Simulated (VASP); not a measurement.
## Lattice of LaC2 across functionals and dispersion corrections

Aim: relax LaC2 at several levels and hold each cell against experiment. The levels: LDA, PBEsol, r2SCAN, r2SCAN + rVV10, vdW-DF-cx, r2SCAN + D4 and HSE06. LASPH is on for some levels and off for others; the table marks which. The start is a cell from a database of measured crystal structures.

Main program and level: VASP 6.6.1; LDA; plane waves and PAW (La, C), in the first sound run; inputs show where later runs differ.

Most raw output is cut from this account.

## (1) The starting structure

Before any relaxation, the start is as follows. The structure is tetragonal, space group I4/mmm (No. 139). The conventional cell has a = 3.934 Å, b = 3.934 Å, c = 6.572 Å, α = 90.00°, β = 90.00°, γ = 90.00°. Nearest to La lie 10 C at 2.65 to 2.85 Å. Nearest to C lie 1 C at 1.27 Å and 5 La at 2.65 to 2.85 Å. Farther neighbours are not listed.

## (2) Relaxation with LDA

The start need not lie at this functional's minimum. ISIF = 3 frees volume, shape and positions, and EDIFFG sets the threshold on forces and stress at which the search stops. LDA, the lowest rung, knows the local density alone.

Contents of INCAR:

```
SYSTEM = LaC2
PREC = Accurate
ENCUT = 560
EDIFF = 1E-06
NELM = 100
ISMEAR = -1
SIGMA = 0.05
LREAL = .FALSE.
ALGO = Normal
GGA = CA
NBANDS = 15
LORBIT = 11
LWAVE = .FALSE.
LCHARG = .FALSE.
KPAR = 4
IBRION = 2
NSW = 60
ISIF = 3
EDIFFG = -0.01
```

Contents of POSCAR:

```
LaC2
1.0
   -1.9670000000      1.9670000000      3.2860000000
    1.9670000000     -1.9670000000      3.2860000000
    1.9670000000      1.9670000000     -3.2860000000
La C
1 2
Direct
    0.0000000000      0.0000000000      0.0000000000
    0.4030000000      0.4030000000      0.0000000000
    0.5970000000      0.5970000000      0.0000000000
```

Contents of KPOINTS:

```
Automatic mesh
0
Gamma
10 10 10
0 0 0
```

The projector-augmented-wave data sets are La and C (PBE family, release 64).

On the command line:

```
> mpirun -np 4 vasp_std
```

It took 2.5 min on 4 MPI ranks of Intel Xeon Platinum 8488C (Sapphire Rapids), shared host; peak memory 1.1 GiB.

This run has no spin polarisation. Its electron count is odd, so without a moment it is a metal by construction. The PAW data sets were made with PBE, though LDA sets exist; this is a small mismatch. The run keeps the 16 symmetry operations of its start, so it cannot find a distortion of lower symmetry.

Relaxation path:

```csv
step,energy less that of the first step (eV),largest force (eV/Å),pressure (GPa),volume (Å³)
1,0.0000,0.9399,-3.48,50.86
2,0.0831,3.4061,-3.87,48.19
3,-0.0233,0.6121,-3.95,50.03
4,-0.0198,0.5105,4.67,46.91
5,-0.0420,0.0814,-0.07,48.50
6,-0.0420,0.0711,0.01,48.47
7,-0.0425,0.0469,0.05,48.47
8,-0.0425,0.0764,0.07,48.47
9,-0.0420,0.2042,-0.44,48.50
10,-0.0425,0.0067,-0.06,48.47
```

```csv
"conventional cell, symmetrised",before,after,change
a (Å),3.934,3.861,-1.9 %
b (Å),3.934,3.861,-1.9 %
c (Å),6.572,6.504,-1.0 %
volume (Å³/atom),16.95,16.16,-4.7 %
```

The atoms that moved most (Å, as changes of fractional coordinates times the final cell):

```csv
atom,dx,dy,dz,length
C2,0.000,0.000,-0.013,0.013
C3,0.000,0.000,0.013,0.013
```

Final coordinates:

```cif
data_structure
_symmetry_space_group_name_H-M 'P 1'
_symmetry_Int_Tables_number 1
_cell_length_a 4.2459
_cell_length_b 4.2459
_cell_length_c 4.2459
_cell_angle_alpha 125.913
_cell_angle_beta 125.913
_cell_angle_gamma 80.031
_cell_volume 48.47
loop_
_atom_site_label
_atom_site_type_symbol
_atom_site_fract_x
_atom_site_fract_y
_atom_site_fract_z
_atom_site_occupancy
La1 La 0.00000 0.00000 0.00000 1
C2 C 0.40102 0.40102 0.00000 1
C3 C 0.59898 0.59898 0.00000 1
```

Numbers from this step:

```yaml
electrons: 19
bands: 15
irreducible_k_points: 102
symmetry_operations: 16
free_energy_toten: -26.19 eV
energy_at_zero_smearing: -26.19 eV
fermi_energy: 7.413 eV
pressure: -0.06166 GPa
metallic: yes
scf_cycles_over_all_ionic_steps: 72
```

It ends with a largest force of 0.007 eV/Å and a pressure of -0.06 GPa. The volume lies -4.7 % from that of the database's start, which holds the thermal and zero-point expansion of its experiment. LDA is known to overbind. The conventional cell has a = 3.861 and c = 6.504 Å.

## (3) Relaxation with PBEsol

This step: PBEsol; plane waves and PAW (La, C) (VASP 6.6.1).

PBEsol restores the gradient expansion of exchange and is tuned for the cells of solids.

INCAR, as its differences from that of step 2:

```diff
@@ -9,3 +9,3 @@
 ALGO = Normal
-GGA = CA
+GGA = PS
 NBANDS = 15
```

POSCAR is that of step 2.

KPOINTS is that of step 2.

On the command line:

```
> mpirun -np 4 vasp_std
```

The job ended after 2.5 min (4 MPI ranks; peak memory 1.2 GiB; 10 min of CPU time).

The PAW data sets were made with PBE, which is usual practice but a small mismatch for other functionals.

The steps of the relaxation:

```csv
step,energy less that of the first step (eV),largest force (eV/Å),pressure (GPa),volume (Å³)
1,0.0000,1.4764,-0.99,50.86
2,0.3992,5.2633,-8.65,50.08
3,-0.0180,0.1649,-2.84,50.74
4,-0.0181,0.0631,-2.72,50.74
5,-0.0275,0.0459,1.06,48.92
6,-0.0293,0.0472,-0.07,49.42
7,-0.0294,0.0902,0.10,49.38
8,-0.0295,0.0525,0.05,49.40
9,-0.0295,0.0475,-0.12,49.39
10,-0.0295,0.0012,-0.04,49.39
```

| conventional cell, symmetrised | before | after | change |
| --- | --- | --- | --- |
| a (Å) | 3.934 | 3.889 | -1.2 % |
| b (Å) | 3.934 | 3.889 | -1.2 % |
| c (Å) | 6.572 | 6.533 | -0.6 % |
| volume (Å³/atom) | 16.95 | 16.46 | -2.9 % |

The atoms that moved most (Å, as changes of fractional coordinates times the final cell):

```
atom     dx     dy      dz  length
  C2  0.000  0.000  -0.015   0.015
  C3  0.000  0.000   0.015   0.015
```

The relaxed structure:

```
La C
1.0
    -1.94430    1.94430    3.26648
     1.94430   -1.94430    3.26648
     1.94430    1.94430   -3.26648
La C
1 2
Direct
  0.00000 0.00000 0.00000
  0.40075 0.40075 0.00000
  0.59925 0.59925 0.00000
```

Numbers from this step:

| Item | Value |
| --- | --- |
| free energy (TOTEN) | -25.02 eV |
| energy at zero smearing | -25.01 eV |
| Fermi energy | 7.409 eV |
| pressure | -0.04198 GPa |
| SCF cycles over all ionic steps | 71 |

It ends at 16.46 Å³/atom, -2.9 % from the start, with -0.04 GPa left. The conventional cell has a = 3.889 and c = 6.533 Å.

## (4) Relaxation with r2SCAN

This step: r2SCAN; plane waves and PAW (La, C) (VASP 6.6.1).

r2SCAN adds the kinetic-energy density, costs more than a GGA and is run with LASPH.

INCAR, as its differences from that of step 3:

```diff
@@ -9,3 +9,4 @@
 ALGO = Normal
-GGA = PS
+METAGGA = R2SCAN
+LASPH = .TRUE.
 NBANDS = 15
```

POSCAR is that of step 3.

KPOINTS is that of step 3.

On the command line:

```
> mpirun -np 4 vasp_std
```

Elapsed: 6.3 min, on 4 MPI ranks; peak memory 1.2 GiB; 25 min of CPU time.

The steps of the relaxation:

```
step  energy less that of the first step (eV)  largest force (eV/Å)  pressure (GPa)  volume (Å³)
   1                                   0.0000                0.9646            1.74        50.86
   2                                   0.2591                4.5084           -7.66        52.22
   3                                  -0.0071                0.0803            0.15        51.03
   4                                  -0.0072                0.0002            0.28        51.01
   5                                  -0.0072                0.0159            0.30        51.01
   6                                  -0.0080                0.0069            0.03        51.22
```

| conventional cell, symmetrised | before | after | change |
| --- | --- | --- | --- |
| a (Å) | 3.934 | 3.948 | +0.4 % |
| b (Å) | 3.934 | 3.948 | +0.4 % |
| c (Å) | 6.572 | 6.573 | +0.0 % |
| volume (Å³/atom) | 16.95 | 17.07 | +0.7 % |

The relaxed structure:

```
La C
1.0
    -1.97389    1.97389    3.28658
     1.97389   -1.97389    3.28658
     1.97389    1.97389   -3.28658
La C
1 2
Direct
  0.00000 0.00000 0.00000
  0.40190 0.40190 0.00000
  0.59810 0.59810 0.00000
```

It ends at 17.07 Å³/atom, +0.7 % from the start, with 0.03 GPa left. The conventional cell has a = 3.948 and c = 6.573 Å.

## (5) Relaxation with r2SCAN + rVV10

This step: r2SCAN with rVV10; plane waves and PAW (La, C) (VASP 6.6.1).

LUSE_VDW switches on a nonlocal correlation term for dispersion.

INCAR, as its differences from that of step 4:

```diff
@@ -10,2 +10,6 @@
 METAGGA = R2SCAN
+LUSE_VDW = .TRUE.
+IVDW_NL = 2
+BPARAM = 11.95
+CPARAM = 0.0093
 LASPH = .TRUE.
```

POSCAR is that of step 4.

KPOINTS is that of step 4.

On the command line:

```
> mpirun -np 4 vasp_std
```

Elapsed: 13 min, on 4 MPI ranks; peak memory 1.9 GiB.

Relaxation path:

```csv
step,energy less that of the first step (eV),largest force (eV/Å),pressure (GPa),volume (Å³)
1,0.0000,1.0251,1.02,50.86
2,0.2680,4.5739,-7.64,51.65
3,-0.0074,0.0423,-0.47,50.96
4,-0.0074,0.0355,-0.36,50.95
5,-0.0074,0.0526,-0.34,50.95
6,-0.0079,0.0062,0.15,50.73
7,-0.0080,0.0147,0.06,50.77
8,-0.0079,0.0743,-0.09,50.80
9,-0.0080,0.0033,0.02,50.78
```

| conventional cell, symmetrised | before | after | change |
| --- | --- | --- | --- |
| a (Å) | 3.934 | 3.933 | -0.0 % |
| b (Å) | 3.934 | 3.933 | -0.0 % |
| c (Å) | 6.572 | 6.564 | -0.1 % |
| volume (Å³/atom) | 16.95 | 16.93 | -0.1 % |

Final coordinates:

```xyz
3
Lattice="-1.9667 1.9667 3.2821 1.9667 -1.9667 3.2821 1.9667 1.9667 -3.2821" Properties=species:S:1:pos:R:3 pbc="T T T"
La    0.0000    0.0000    0.0000
C     0.0000    0.0000    2.6369
C     0.0000    0.0000    3.9274
```

It ends at 16.93 Å³/atom, -0.1 % from the start, with 0.02 GPa left. The conventional cell has a = 3.933 and c = 6.564 Å. Against plain r2SCAN, the dispersion term moves a by -0.4 % and c by -0.1 %.

## (6) Relaxation with vdW-DF-cx

This step: vdW-DF-cx; plane waves and PAW (La, C) (VASP 6.6.1).

vdW-DF-cx takes its exchange from the same plasmon model as its correlation.

INCAR, as its differences from that of step 5:

```diff
@@ -9,7 +9,5 @@
 ALGO = Normal
-METAGGA = R2SCAN
+GGA = CX
+AGGAC = 0
 LUSE_VDW = .TRUE.
-IVDW_NL = 2
-BPARAM = 11.95
-CPARAM = 0.0093
 LASPH = .TRUE.
```

POSCAR is that of step 5.

KPOINTS is that of step 5.

On the command line:

```
> mpirun -np 4 vasp_std
```

The job ended after 8.9 min (4 MPI ranks; peak memory 2.2 GiB).

It ends at 16.58 Å³/atom, -2.2 % from the start, with -0.01 GPa left. The conventional cell has a = 3.897 and c = 6.550 Å.

## (7) Relaxation with r2SCAN + D4

This step: r2SCAN with D4; plane waves and PAW (La, C) (VASP 6.6.1).

A dispersion term adds the long-range attraction that semilocal functionals lack. D4 lets the coefficients depend on atomic charges too.

INCAR, as its differences from that of step 6:

```diff
@@ -9,5 +9,8 @@
 ALGO = Normal
-GGA = CX
-AGGAC = 0
-LUSE_VDW = .TRUE.
+METAGGA = R2SCAN
+IVDW = 13
+VDW_S6 = 1
+VDW_S8 = 0.6018749
+VDW_A1 = 0.51559235
+VDW_A2 = 5.77342911
 LASPH = .TRUE.
```

POSCAR is that of step 6.

KPOINTS is that of step 6.

On the command line:

```
> mpirun -np 4 vasp_std
```

Wall time 11 min (4 MPI ranks); peak memory 1.2 GiB; 44 min of CPU time.

Dispersion corrections of this kind ignore metallic screening and tend to overbind metals.

It ends at 16.92 Å³/atom, -0.2 % from the start, with 0.04 GPa left. The conventional cell has a = 3.934 and c = 6.559 Å. Against plain r2SCAN, the dispersion term moves a by -0.3 % and c by -0.2 %.

## (8) Starting orbitals for the hybrid

This step: LDA; plane waves and PAW (La, C) (VASP 6.6.1).

A hybrid converges badly from random orbitals, so a cheap semilocal run writes a WAVECAR on the same mesh first.

Contents of INCAR:

```
SYSTEM = LaC2
PREC = Accurate
ENCUT = 560
EDIFF = 1E-05
NELM = 100
ISMEAR = -1
SIGMA = 0.05
LREAL = .FALSE.
ALGO = Normal
GGA = CA
NBANDS = 15
LORBIT = 11
LWAVE = .TRUE.
LCHARG = .FALSE.
KPAR = 4
```

POSCAR is that of step 7.

Contents of KPOINTS:

```
Automatic mesh
0
Gamma
5 5 5
0 0 0
```

On the command line:

```
> mpirun -np 4 vasp_std
```

The job ended after 6.2 s (4 MPI ranks; peak memory 0.72 GiB; 22 s of CPU time).

The k-mesh is coarse for a metal. At this level the cell is under a tension of 3.5 GPa, so at these settings it is away from equilibrium.

Numbers from this step:

| Property | Result |
| --- | --- |
| SCF cycles | 12 |
| irreducible k-points | 18 |
| free energy (TOTEN) | -26.16 eV |
| energy at zero smearing | -26.15 eV |
| Fermi energy | 7.139 eV |
| pressure | -3.477 GPa |

Force by atom:

```
atom  x (eV/Å)  y (eV/Å)  z (eV/Å)   size
 La1     0.000     0.000     0.000  0.000
  C2     0.000     0.000    -0.955  0.955
  C3     0.000     0.000     0.955  0.955
```

## (9) Relaxation with HSE06

This step: HSE06; plane waves and PAW (La, C) (VASP 6.6.1).

HSE06 mixes in a quarter of exact exchange at short range, at far higher cost; in semiconductors this cures much of the gap error, while metals seldom gain.

Contents of INCAR:

```
SYSTEM = LaC2
PREC = Accurate
ENCUT = 560
EDIFF = 1E-06
NELM = 100
ISMEAR = -1
SIGMA = 0.05
LREAL = .FALSE.
ALGO = Normal
LHFCALC = .TRUE.
AEXX = 0.25
GGA = PE
HFSCREEN = 0.2
LASPH = .TRUE.
NBANDS = 15
PRECFOCK = Fast
LORBIT = 11
LWAVE = .FALSE.
LCHARG = .FALSE.
KPAR = 4
IBRION = 2
NSW = 60
ISIF = 3
EDIFFG = -0.01
```

POSCAR is that of step 8.

KPOINTS is that of step 8.

The run starts from files that an earlier step left in the folder.

On the command line:

```
> mpirun -np 4 vasp_std
```

Elapsed: 31 min, on 4 MPI ranks.

The run was stopped at its time limit, by a STOPCAR file.

By then 7 ionic steps had been finished.

More ranks or a longer limit would be the way on, or going on from the last geometry.

## (10) The cells as a table

This step: relaxed cells at several levels; plane waves and PAW (VASP 6.6.1).

This step runs nothing: it gathers the runs above.

Lengths are those of the conventional cell; cost is the wall time of each run, as given at its step, times its ranks, without the set-up around it; LASPH differs between rows, which moves results and costs too. Results by level, by row:

| level | volume (Å³/atom) | change from the start (%) | a (Å) | c (Å) | cost (core minutes) | LASPH |
| --- | --- | --- | --- | --- | --- | --- |
| LDA | 16.16 | -4.7 | 3.861 | 6.504 | 10.1 | off |
| PBEsol | 16.46 | -2.9 | 3.889 | 6.533 | 10.2 | off |
| r2SCAN | 17.07 | 0.7 | 3.948 | 6.573 | 25.1 | on |
| r2SCAN + rVV10 | 16.93 | -0.1 | 3.933 | 6.564 | 50.6 | on |
| vdW-DF-cx | 16.58 | -2.2 | 3.897 | 6.55 | 35.7 | on |
| r2SCAN + D4 | 16.92 | -0.2 | 3.934 | 6.559 | 43.7 | on |

## (11) Outcome

```
volume, LDA            : 16.16 Å³/atom
volume, PBEsol         : 16.46 Å³/atom
volume, r2SCAN         : 17.07 Å³/atom
volume, r2SCAN + rVV10 : 16.93 Å³/atom
volume, vdW-DF-cx      : 16.58 Å³/atom
volume, r2SCAN + D4    : 16.92 Å³/atom
```

What this shows: For LaC2 the levels give volumes between 16.16 Å³/atom (LDA) and 17.07 Å³/atom (r2SCAN), a spread of 5.7 %, while the cost of the finished runs spans a factor of 5.0. Against the volume of the start, a cell from experiment, r2SCAN + rVV10 and r2SCAN + D4 come nearest (-0.1 %) and LDA lies farthest (-4.7 %); thermal expansion is in that cell alone. Within 2 % of it: r2SCAN, r2SCAN + rVV10 and r2SCAN + D4. The costs hold the number of ionic steps as well as the price of the functional. Against the listed lengths the levels give a from -1.9 % to +0.4 % and c from -1.0 % to under 0.05 %. Adding rVV10 to r2SCAN changes the volume by -0.9 % (a by -0.4 % and c by -0.1 %). Adding D4 to r2SCAN changes the volume by -0.9 % (a by -0.3 % and c by -0.2 %). Pairwise corrections of the D and TS kind ignore the screening in a metal, so they may overbind here. Within 0.02 Å all end in space group I4/mmm; the runs can't lower the symmetry of the start. LASPH is on for some levels and off for others, so differences between them are not the functional's alone. Not obtained: HSE06, because the run hit its time limit. Each is a single relaxation on the plane waves of the start cell, so larger changes of volume carry a basis-set error that was not tested here. Zero-point and thermal expansion are not included.

[Lines on the potential files, build, host, timing and source positions are cut from VASP's logs without a mark.]

[Logs are printed without paths, hosts, clocks, repeated set-up lines and the standing remarks that a program may print on its own settings, such as how far it seeks lower states.]

[Hosts, paths, dates, database ids (printed as entryN), source tags and the programs' standing remarks are cut or masked in the printed files.]

[A measured line is paired with the nearest computed mode of its activity, which favours agreement.]

[In band tables of VASP the shares of atoms and orbitals are scaled to a sum of 1 inside the atoms' spheres.]
